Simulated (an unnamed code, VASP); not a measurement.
TiOs3: VASP beside the unnamed code

File INCAR:

```
ALGO     = Normal         # electronic algorithm
EDIFF    = 1E-7           # SCF threshold, eV
ENCUT    = 520            # plane-wave cutoff, eV
GGA      = PE             # functional
ISIF     = 2              # what is computed and relaxed
ISMEAR   = -1             # smearing method
LASPH    = T              # aspherical terms in the spheres
LCHARG   = T              # write CHGCAR
LELF     = T              # ELF
LREAL    = F              # projectors in reciprocal space
LVHAR    = T            
LWAVE    = F              # write WAVECAR
NBANDS   = 26             # bands
NELM     = 60             # most SCF steps
PREC     = Accurate       # precision mode
SIGMA    = 0.05           # smearing width, eV
```

Contents of KPOINTS:

```
k-points
0
Gamma
  7 7 7
```

File POSCAR:

```
TiOs3
1.0
    3.8877340000      0.0000000000      0.0000000000
    0.0000000000      3.8877340000      0.0000000000
    0.0000000000      0.0000000000      3.8877340000
Os Ti
3 1
Direct
    0.0022490000      0.5034980000      0.4911140000
    0.4985710000     -0.0078570000      0.5057670000
    0.4914700000      0.4965600000     -0.0018520000
    0.0043810000     -0.0041970000      0.0021910000
```

Contents of input.yaml:

```yaml
crystal:
  lattice:
    - [3.887734, 0.0, 0.0]
    - [0.0, 3.887734, 0.0]
    - [0.0, 0.0, 3.887734]
  atoms:
    - { symbol: Os, position: [0.002249, 0.503498, 0.491114] }
    - { symbol: Os, position: [0.498571, -0.007857, 0.505767] }
    - { symbol: Os, position: [0.49147, 0.49656, -0.001852] }
    - { symbol: Ti, position: [0.004381, -0.004197, 0.002191] }
hamiltonian:
  xc: pbe
  pseudopotentials: { kind: paw }
kpoints:
  mp_grid: { grid: [7, 7, 7] }
scf:
  occupations: { method: fermi_dirac, width: 0.05 }
output:
  forces: true
  stress: true
  eigenvalues: true
```

Change from the starting cell: atoms moved at random, drawn with an rms of 0.05 Å.

Alike in both runs: task single point; functional PBE; k mesh 7 × 7 × 7; occupations fermi-dirac, width 0.05 eV; no spin polarisation.

```csv
,VASP,unnamed code
version,VASP 6.6.1,unnamed code
potentials or method,"VASP PAW PBE potentials, release 64 (Os, Ti_sv)",unnamed-code PAW
plane-wave cutoff (eV),520,420
valence electrons in the cell,36,60
```

```tsv
	VASP	unnamed code	unnamed code less VASP
gap on the k mesh at the Fermi level (eV)	none	none	-
pressure (GPa)	-1.0	-0.8	+0.17
largest component of the traceless stress (GPa)	0.17	0.17	+0.004
rms of the force components (eV/Å)	0.225	0.227	+0.0016
```

Atom by atom the forces differ by 0.003 eV/Å (rms over components). A gap of «none» marks a metal or a gap that the smearing closes. The functional is the same, so the differences come from potentials, cutoffs and numerics. The two sets of potentials don't hold the same shells in valence.

The runs have no spin-orbit coupling, so splittings on Os are missing.

Time and hardware:

|  | VASP | unnamed code |
| --- | --- | --- |
| wall time | not given | 27 s |
| run on | 1 core | 2 threads |
| processor | Intel Xeon 6975P-C (Granite Rapids) | Intel Xeon at 2.5 GHz (Skylake/Cascade Lake) |
| launch command | `mpirun -np 1 vasp_std > vasp.out` | `dft run input.yaml --threads 2 --pin off --max-ram 5120MiB --backend cpu --events-out ev --progress --plain --runs-dir out` |

Each run was timed once on a host shared with other jobs, which can slow it. A run may also have computed things that aren't shown. The unnamed code was a development build.
